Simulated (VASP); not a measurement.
# CaC2 (I4/mmm) in VASP: a series of runs

The runs below take CaC2 through single point, relaxation of the atoms, with PBEsol.

Program: VASP 6.6.1. These are calculated values, not measurements. Logs are shortened: lines on timing, memory, paths and dates and some standing lists are left out, and cuts for length are marked.

### Step 1. The cell of the first run

The structure is tetragonal, space group I4/mmm (No. 139). Conventional cell: a = 3.839 Å, b = 3.839 Å, c = 6.370 Å, α = 90.00°, β = 90.00°, γ = 90.00°. Within 3.4 Å of Ca (site symmetry 4/mmm) lie 10 C at 2.55 to 2.79 Å. Within 1.7 Å of C (site symmetry 4mm) lie 1 C at 1.26 Å.

### Step 2. Single point, PBEsol (strain hydro of +0.005, then relaxed in part)

File INCAR:

```
PREC     = Accurate       # precision mode
ENCUT    = 520            # plane-wave cutoff, eV
EDIFF    = 1E-6           # SCF threshold, eV
ISMEAR   = 0              # smearing method
SIGMA    = 0.01           # smearing width, eV
LREAL    = False          # projectors in reciprocal space
LASPH    = True           # aspherical terms in the spheres
NELM     = 80             # most SCF steps
ALGO     = Normal         # electronic algorithm
ISIF     = 2              # what is computed and relaxed
LWAVE    = False          # write WAVECAR
LCHARG   = True           # write CHGCAR
GGA      = PS             # functional
LELF     = True           # ELF
LVHAR    = True         
NBANDS   = 16             # bands
```

File KPOINTS:

```
regular mesh
0
Gamma
  8 8 8
```

File POSCAR:

```
CaC2
1.0
   -1.9195523249      1.9195523249      3.1850012231
    1.9195523249     -1.9195523249      3.1850012231
    1.9195523249      1.9195523249     -3.1850012231
Ca C
1 2
Direct
    0.0000000000      0.0000000000      0.0000000000
    0.5989360040      0.5989360040      0.0000000000
    0.4010639960      0.4010639960      0.0000000000
```

Potentials or basis: VASP PAW PBE potentials, release 64 (Ca_sv, C).

Started as:

```
$ cat potpaw_PBE.64/Ca_sv/POTCAR potpaw_PBE.64/C/POTCAR > POTCAR
$ mpirun -np 1 vasp_std > vasp.out
```

OUTCAR:

```text
PREC = Accurate
   ENCUT = 520
   EDIFF = 1E-6
   ISMEAR = 0
   LREAL = False
   LASPH = True
   NELM = 80
   ISIF = 2
   GGA = PS

 ion  position               nearest neighbor table
   1  0.000  0.000  0.000-   2 2.55   3 2.55
   2  0.599  0.599  0.000-   3 1.26   1 2.55
   3  0.401  0.401  0.000-   2 1.26   1 2.55

  LATTYP: Found a body centered tetragonal cell.
 ALAT       =     3.8391046498
 C/A-ratio  =     1.6592416793

  Lattice vectors:

 A1 = (  -1.9195523249,   1.9195523249,   3.1850012231)
 A2 = (   1.9195523249,  -1.9195523249,   3.1850012231)
 A3 = (   1.9195523249,   1.9195523249,  -3.1850012231)

Analysis of symmetry for initial positions (statically):
=====================================================================
 Subroutine PRICEL returns:
 Original cell was already a primitive cell.

 Routine SETGRP: Setting up the symmetry group for a
 body centered tetragonal supercell.

 Subroutine GETGRP returns: Found 16 space group operations
 (whereof 16 operations were pure point group operations)
 out of a pool of 16 trial point group operations.

The static configuration has the point symmetry D_4h.

Analysis of symmetry for dynamics (positions and initial velocities):
=====================================================================
 Subroutine PRICEL returns:
 Original cell was already a primitive cell.

 Routine SETGRP: Setting up the symmetry group for a
 body centered tetragonal supercell.

 Subroutine GETGRP returns: Found 16 space group operations
 (whereof 16 operations were pure point group operations)
 out of a pool of 16 trial point group operations.

The dynamic configuration has the point symmetry D_4h.

 Subroutine INISYM returns: Found 16 space group operations
 (whereof 16 operations are pure point group operations),
 and found     1 'primitive' translations

----------------------------------------------------------------------------------------

                                     Primitive cell

  volume of cell :      46.9429

  direct lattice vectors                    reciprocal lattice vectors
    -1.919552325  1.919552325  3.185001223     0.000000000  0.260477401  0.156985811
     1.919552325 -1.919552325  3.185001223     0.260477401  0.000000000  0.156985811
     1.919552325  1.919552325 -3.185001223     0.260477401  0.260477401  0.000000000

  length of vectors
     4.184924736  4.184924736  4.184924736     0.304126653  0.304126653  0.368370673

  position of ions in fractional coordinates (direct lattice)
     0.000000000  0.000000000  0.000000000
     0.598936004  0.598936004  0.000000000
     0.401063996  0.401063996  0.000000000

  ion indices of the primitive-cell ions
   primitive index   ion index
                 1           1
                 2           2
                 3           3

----------------------------------------------------------------------------------------

 KPOINTS: regular mesh

Automatic generation of k-mesh.
 Grid dimensions read from file:
 generate k-points for:    8    8    8

 Generating k-lattice:

  Cartesian coordinates                     Fractional coordinates (reciprocal lattice)
     0.000000000  0.032559675  0.019623226     0.125000000  0.000000000  0.000000000
     0.032559675  0.000000000  0.019623226     0.000000000  0.125000000  0.000000000
     0.032559675  0.032559675  0.000000000     0.000000000  0.000000000  0.125000000

  Length of vectors
     0.038015832  0.038015832  0.046046334

  Shift w.r.t. Gamma in fractional coordinates (k-lattice)
     0.000000000  0.000000000  0.000000000

 Subroutine IBZKPT returns following result:
 ===========================================

 Found     59 irreducible k-points:

 Following reciprocal coordinates:
            Coordinates               Weight
  0.000000  0.000000  0.000000      1.000000
  0.125000  0.000000  0.000000      8.000000
  0.250000  0.000000  0.000000      8.000000
  0.375000  0.000000  0.000000      8.000000
  0.500000  0.000000  0.000000      4.000000
  0.125000  0.125000  0.000000      8.000000
[... 16 lines left out ...]
  0.250000  0.125000  0.125000     16.000000
  0.375000  0.125000  0.125000      8.000000
 [... further k-points ...]
   k-points           NKPTS =     59   k-points in BZ     NKDIM =     59   number of bands    NBANDS=     16
   number of dos      NEDOS =    301   number of ions     NIONS =      3
   total plane-waves  NPLWV =  32768
   dimension x,y,z NGX =    32 NGY =   32 NGZ =   32
   dimension x,y,z NGXF=    64 NGYF=   64 NGZF=   64
   ions per type =               1   2
   NGX,Y,Z   is equivalent  to a cutoff of  12.71, 12.71, 12.71 a.u.
   NGXF,Y,Z  is equivalent  to a cutoff of  25.42, 25.42, 25.42 a.u.
 SYSTEM =  unknown system
   PREC   = accura    normal or accurate (medium, high low for compatibility)
   ISTART =      0    job   : 0-new  1-cont  2-samecut
   ICHARG =      2    charge: 1-file 2-atom 10-const
   ISPIN  =      1    spin polarized calculation?
   LNONCOLLINEAR =      F non collinear calculations
   LSORBIT =      F    spin-orbit coupling
   LASPH  =      T    aspherical Exc in radial PAW
   ENCUT  =  520.0 eV  38.22 Ry    6.18 a.u.   7.78  7.78  7.78*2*pi/ulx,y,z
   NELM   =     80;   NELMIN=  2; NELMDL= -5     # of ELM steps
   EDIFF  = 0.1E-05   stopping-criterion for ELM
   LREAL  =      F    real-space projection
   EDIFFG = 0.1E-04   stopping-criterion for IOM
   NSW    =      0    number of steps for IOM
   IBRION =     -1    ionic relax: 0-MD 1-quasi-New 2-CG
   NFREE  =      0    steps in history (QN), initial steepest desc. (CG)
   ISIF   =      2    stress and relaxation
   ISYM   =      2    0-nonsym 1-usesym 2-fastsym
   POTIM  = 0.5000    time-step for ionic-motion
   TEBEG  =    0.0;   TEEND  =   0.0 temperature during run
   PSTRESS=    0.0 pullay stress
   NELECT =      18.0000    total number of electrons
   NUPDOWN=      -1.0000    fix difference up-down
   EMIN   =  10.00;   EMAX   =-10.00  energy-range for DOS
   EFERMI =   0.00;   METHOD = LEGACY
   ISMEAR =     0;   SIGMA  =   0.01  broadening in eV -4-tet -1-fermi 0-gaus
   EFERMI_NEDOS =   21; number of points for ismear=-14 and -15
   IALGO  =     38    algorithm
   IMIX   =      4    mixing-type and parameters
     AMIX     =   0.40;   BMIX     =  1.00
     AMIX_MAG =   1.60;   BMIX_MAG =  1.00
  volume/ion in A,a.u.               =      15.65       105.60
  Fermi-wavevector in a.u.,A,eV,Ry     =   1.189349  2.247543 19.246122  1.414550
  Thomas-Fermi vector in A             =   2.325458
   LORBIT       =      0    0 simple, 1 ext, 2 COOP (PROOUT), +10 PAW based schemes
   GGA     = PS    functional components
   LHFCALC =     F    Hartree Fock is set to
   AEXX    =    0.0000 exact exchange contribution
   IVDW    =     0    specifies the selected vdW correction
   LEPSILON=     F    determine dielectric tensor
   LRPA    =     F    only Hartree local field effects (RPA)
 non-spin polarized calculation
 Gauss-broadening in eV      SIGMA  =   0.01
  energy-cutoff  :      520.00
  volume of cell :       46.94
 maximum number of plane-waves:      1286
   NGX = 15   NGY = 15   NGZ = 15

 number of electron      18.0000000 magnetization

 Free energy of the ion-electron system (eV)
  ---------------------------------------------------
  ext. energy  EPLUGINS =         0.00000000
  ---------------------------------------------------
  free energy    TOTEN  =       -21.18247981 eV

  energy without entropy =      -21.18247981  energy(sigma->0) =      -21.18247981

 E-fermi :   1.6161     XC(G=0):  -9.6936

 val. band max:        1.5129334046   @ k =   0.5000   0.5000   0.5000
 cond. band min:       2.6206959604   @ k =   0.5000   0.5000   0.0000
 fundamental gap:      1.1077625558
 Fermi energy:         1.6160674257

 k-point     1 :       0.0000    0.0000    0.0000
  band No.  band energies     occupation
      1     -37.1659      2.00000
      2     -18.2634      2.00000
      3     -18.2634      2.00000
      4     -18.1431      2.00000
      5     -11.3798      2.00000
      6      -1.2531      2.00000
[... 8 lines left out ...]
     15      10.8873      0.00000
     16      10.8873      0.00000

 k-point     2 :       0.1250    0.0000    0.0000
  band No.  band energies     occupation
      1     -37.1641      2.00000
      2     -18.2891      2.00000
      3     -18.2628      2.00000
      4     -18.1501      2.00000
      5     -11.3087      2.00000
      6      -1.6612      2.00000
[... 8 lines left out ...]
     15      10.4646      0.00000
     16      10.6675      0.00000

 k-point     3 :       0.2500    0.0000    0.0000
  band No.  band energies     occupation
      1     -37.1599      2.00000
      2     -18.3523      2.00000
      3     -18.2615      2.00000
      4     -18.1643      2.00000
      5     -11.1346      2.00000
      6      -2.2325      2.00000
[... 8 lines left out ...]
     15       9.5502      0.00000
     16       9.9980      0.00000

 k-point     4 :       0.3750    0.0000    0.0000
  band No.  band energies     occupation
      1     -37.1556      2.00000
      2     -18.4153      2.00000
      3     -18.2600      2.00000
      4     -18.1766      2.00000
      5     -10.9562      2.00000
      6      -2.6745      2.00000
[... 8 lines left out ...]
     15       9.0985      0.00000
     16       9.3133      0.00000

 k-point     5 :       0.5000    0.0000    0.0000
  band No.  band energies     occupation
      1     -37.1538      2.00000
      2     -18.4412      2.00000
      3     -18.2594      2.00000
      4     -18.1814      2.00000
      5     -10.8808      2.00000
      6      -2.8427      2.00000
[... 8 lines left out ...]
     15       9.3095      0.00000
     16       9.6702      0.00000

 k-point     6 :       0.1250    0.1250    0.0000
  band No.  band energies     occupation
      1     -37.1619      2.00000
      2     -18.2991      2.00000
      3     -18.2809      2.00000
      4     -18.1620      2.00000
      5     -11.2261      2.00000
      6      -2.1434      2.00000
[... 8 lines left out ...]
     15       9.6615      0.00000
     16      10.6029      0.00000
[... 267 lines left out ...]
 k-point    21 :       0.5000    0.5000    0.0000
  band No.  band energies     occupation
      1     -37.1469      2.00000
      2     -18.3985      2.00000
      3     -18.3520      2.00000
      4     -18.1799      2.00000
      5     -11.0295      2.00000
      6      -1.5463      2.00000
[... 8 lines left out ...]
     15       9.7582      0.00000
     16      11.2158      0.00000

 k-point    22 :       0.1250    0.1250    0.1250
  band No.  band energies     occupation
      1     -37.1556      2.00000
      2     -18.3541      2.00000
      3     -18.3131      2.00000
      4     -18.1670      2.00000
      5     -11.0585      2.00000
      6      -2.1850      2.00000
[... 8 lines left out ...]
     15       9.5801      0.00000
     16      10.7249      0.00000

 k-point    23 :       0.2500    0.1250    0.1250
  band No.  band energies     occupation
      1     -37.1519      2.00000
      2     -18.3905      2.00000
      3     -18.3195      2.00000
      4     -18.1766      2.00000
      5     -10.9766      2.00000
      6      -2.4111      2.00000
[... 8 lines left out ...]
     15       9.4756      0.00000
     16      10.2944      0.00000

 k-point    24 :       0.3750    0.1250    0.1250
  band No.  band energies     occupation
      1     -37.1503      2.00000
      2     -18.4092      2.00000
      3     -18.3178      2.00000
      4     -18.1809      2.00000
      5     -10.9431      2.00000
      6      -2.4861      2.00000
[... 8 lines left out ...]
     15       9.3002      0.00000
     16       9.7026      0.00000

 [... further k-points ...]
[... 5 lines left out ...]
  --------------------------------------------------------------------------------------
  -------------------------------------------------------------------------------------
  Total       -0.1599959     -0.1599959     -0.1492088      0.0000000      0.0000000      0.0000000
  in kB       -5.4607205     -5.4607205     -5.0925530      0.0000000      0.0000000      0.0000000
  external PRESSURE =      -5.3379980 kB  Pullay stress =       0.0000000 kB

 VOLUME and BASIS-vectors are now :
 -----------------------------------------------------------------------------
  energy-cutoff  :      520.00
  volume of cell :       46.94
      direct lattice vectors                 reciprocal lattice vectors
    -1.919552325  1.919552325  3.185001223     0.000000000  0.260477401  0.156985811
     1.919552325 -1.919552325  3.185001223     0.260477401  0.000000000  0.156985811
     1.919552325  1.919552325 -3.185001223     0.260477401  0.260477401  0.000000000

 POSITION                                       TOTAL-FORCE (eV/Angst)
 -----------------------------------------------------------------------------------
      0.00000      0.00000      0.00000         0.000000      0.000000      0.000000
      0.00000      0.00000      3.81522        -0.000000     -0.000000      0.133767
      0.00000      0.00000      2.55478         0.000000      0.000000     -0.133767
 -----------------------------------------------------------------------------------
    total drift:                               -0.000000     -0.000000     -0.000000

  FREE ENERGIE OF THE ION-ELECTRON SYSTEM (eV)
  ---------------------------------------------------
  free  energy   TOTEN  =       -21.1824798134 eV

  energy  without entropy=      -21.1824798134  energy(sigma->0) =      -21.18247981
```

Wall time 59 s (1 thread of Intel Xeon Platinum 8259CL at 2.50GHz (Skylake/Cascade Lake), shared host); peak memory 0.2 GiB.

What came out:

```yaml
Free_energy: -21.1825 eV
Pressure: -0.5 GPa
Largest_force: 0.134 eV/Å
Band_gap_on_the_k_mesh: 1.11 eV (least direct gap 2.20 eV)
```

Forces on the atoms (eV/Å):
```
Ca   0.000  0.000  0.000
C    0.000  0.000  0.134
C    0.000  0.000 -0.134
```

Levels at points of the mesh, in eV from the valence-band top:
```csv
k point,band 7,band 8,band 9,band 10,band 11,band 12
"(0.00, 0.00, 0.00)",-2.22,-0.95,-0.95,3.11,3.11,4.33
"(0.50, 0.00, 0.00)",-2.39,-1.84,-0.85,4.80,5.85,6.16
"(0.50, 0.50, 0.00)",-2.77,-1.58,-1.09,1.11,5.79,6.59
"(0.50, 0.50, 0.50)",-1.60,-1.60,0.00,3.16,5.97,6.38
```

Caveat: the cell differs from its parent crystal (strain hydro of +0.005, then relaxed in part); the PAW data sets were made with another functional, which shifts forces and pressure a little. A k mesh can miss the band edges.

### Step 3. Relaxation of the atoms, PBEsol (strain hydro of +0.005)

File INCAR:

```
SYSTEM = CaC2
ALGO = Normal
EDIFF = 1E-6
EDIFFG = -0.002
ENCUT = 520
GGA = PS
IBRION = 2
ISIF = 2
ISMEAR = 0
LASPH = .TRUE.
LCHARG = .FALSE.
LREAL = .FALSE.
LWAVE = .FALSE.
NELM = 60
NSW = 50
PREC = Accurate
SIGMA = 0.01
```

File KPOINTS:

```
k-points
0
G
  8 8 8
  0 0 0
```

File POSCAR:

```
CaC2
1.0
   -1.9195523249      1.9195523249      3.1850012231
    1.9195523249     -1.9195523249      3.1850012231
    1.9195523249      1.9195523249     -3.1850012231
Ca C
1 2
Direct
    0.0000000000      0.0000000000      0.0000000000
    0.5993662605      0.5993662605      0.0000000000
    0.4006337395      0.4006337395      0.0000000000
```

Potentials or basis: VASP PAW PBE potentials, release 64 (Ca_sv, C).

Started as:

```
$ cat potpaw_PBE.64/Ca_sv/POTCAR potpaw_PBE.64/C/POTCAR > POTCAR
$ mpirun -np 1 vasp_std > vasp.out
```

It took 92 s on 1 thread of Intel Xeon Platinum 8259CL at 2.50GHz (Skylake/Cascade Lake), shared host; peak memory 0.2 GiB.

It converged, with:

```
Free energy               : -21.1826 eV
Energy gained by relaxing : 0.2 meV/atom
Ionic steps               : 3
Pressure after relaxing   : -0.7 GPa
Band gap on the k mesh    : 1.10 eV (least direct gap 2.19 eV)
```

Stress tensor (GPa, compression positive):
```
-0.54  0.00  0.00
 0.00 -0.54  0.00
 0.00  0.00 -1.03
```

Step by step:
| step | energy change (eV) | largest force (eV/Å) | pressure (GPa) |
| --- | --- | --- | --- |
| 1 | 0.0000 | 0.2804 | -1.06 |
| 2 | 0.0212 | 1.9097 | 1.63 |
| 3 | -0.0005 | 0.0005 | -0.71 |

Final structure:
```
Ca C
1.0
    -1.91955    1.91955    3.18500
     1.91955   -1.91955    3.18500
     1.91955    1.91955   -3.18500
Ca C
1 2
Direct
  0.00000 0.00000 0.00000
  0.59907 0.59907 0.00000
  0.40093 0.40093 0.00000
```

Levels at points of the mesh, in eV from the valence-band top:
```csv
k point,band 7,band 8,band 9,band 10,band 11,band 12
"(0.00, 0.00, 0.00)",-2.23,-0.95,-0.95,3.11,3.11,4.33
"(0.50, 0.00, 0.00)",-2.39,-1.84,-0.85,4.79,5.84,6.16
"(0.50, 0.50, 0.00)",-2.76,-1.57,-1.09,1.10,5.78,6.59
"(0.50, 0.50, 0.50)",-1.60,-1.60,0.00,3.16,5.97,6.39
```

Caveat: the cell differs from its parent crystal (strain hydro of +0.005); the PAW data sets were made with another functional, which shifts forces and pressure a little. A k mesh can miss the band edges.
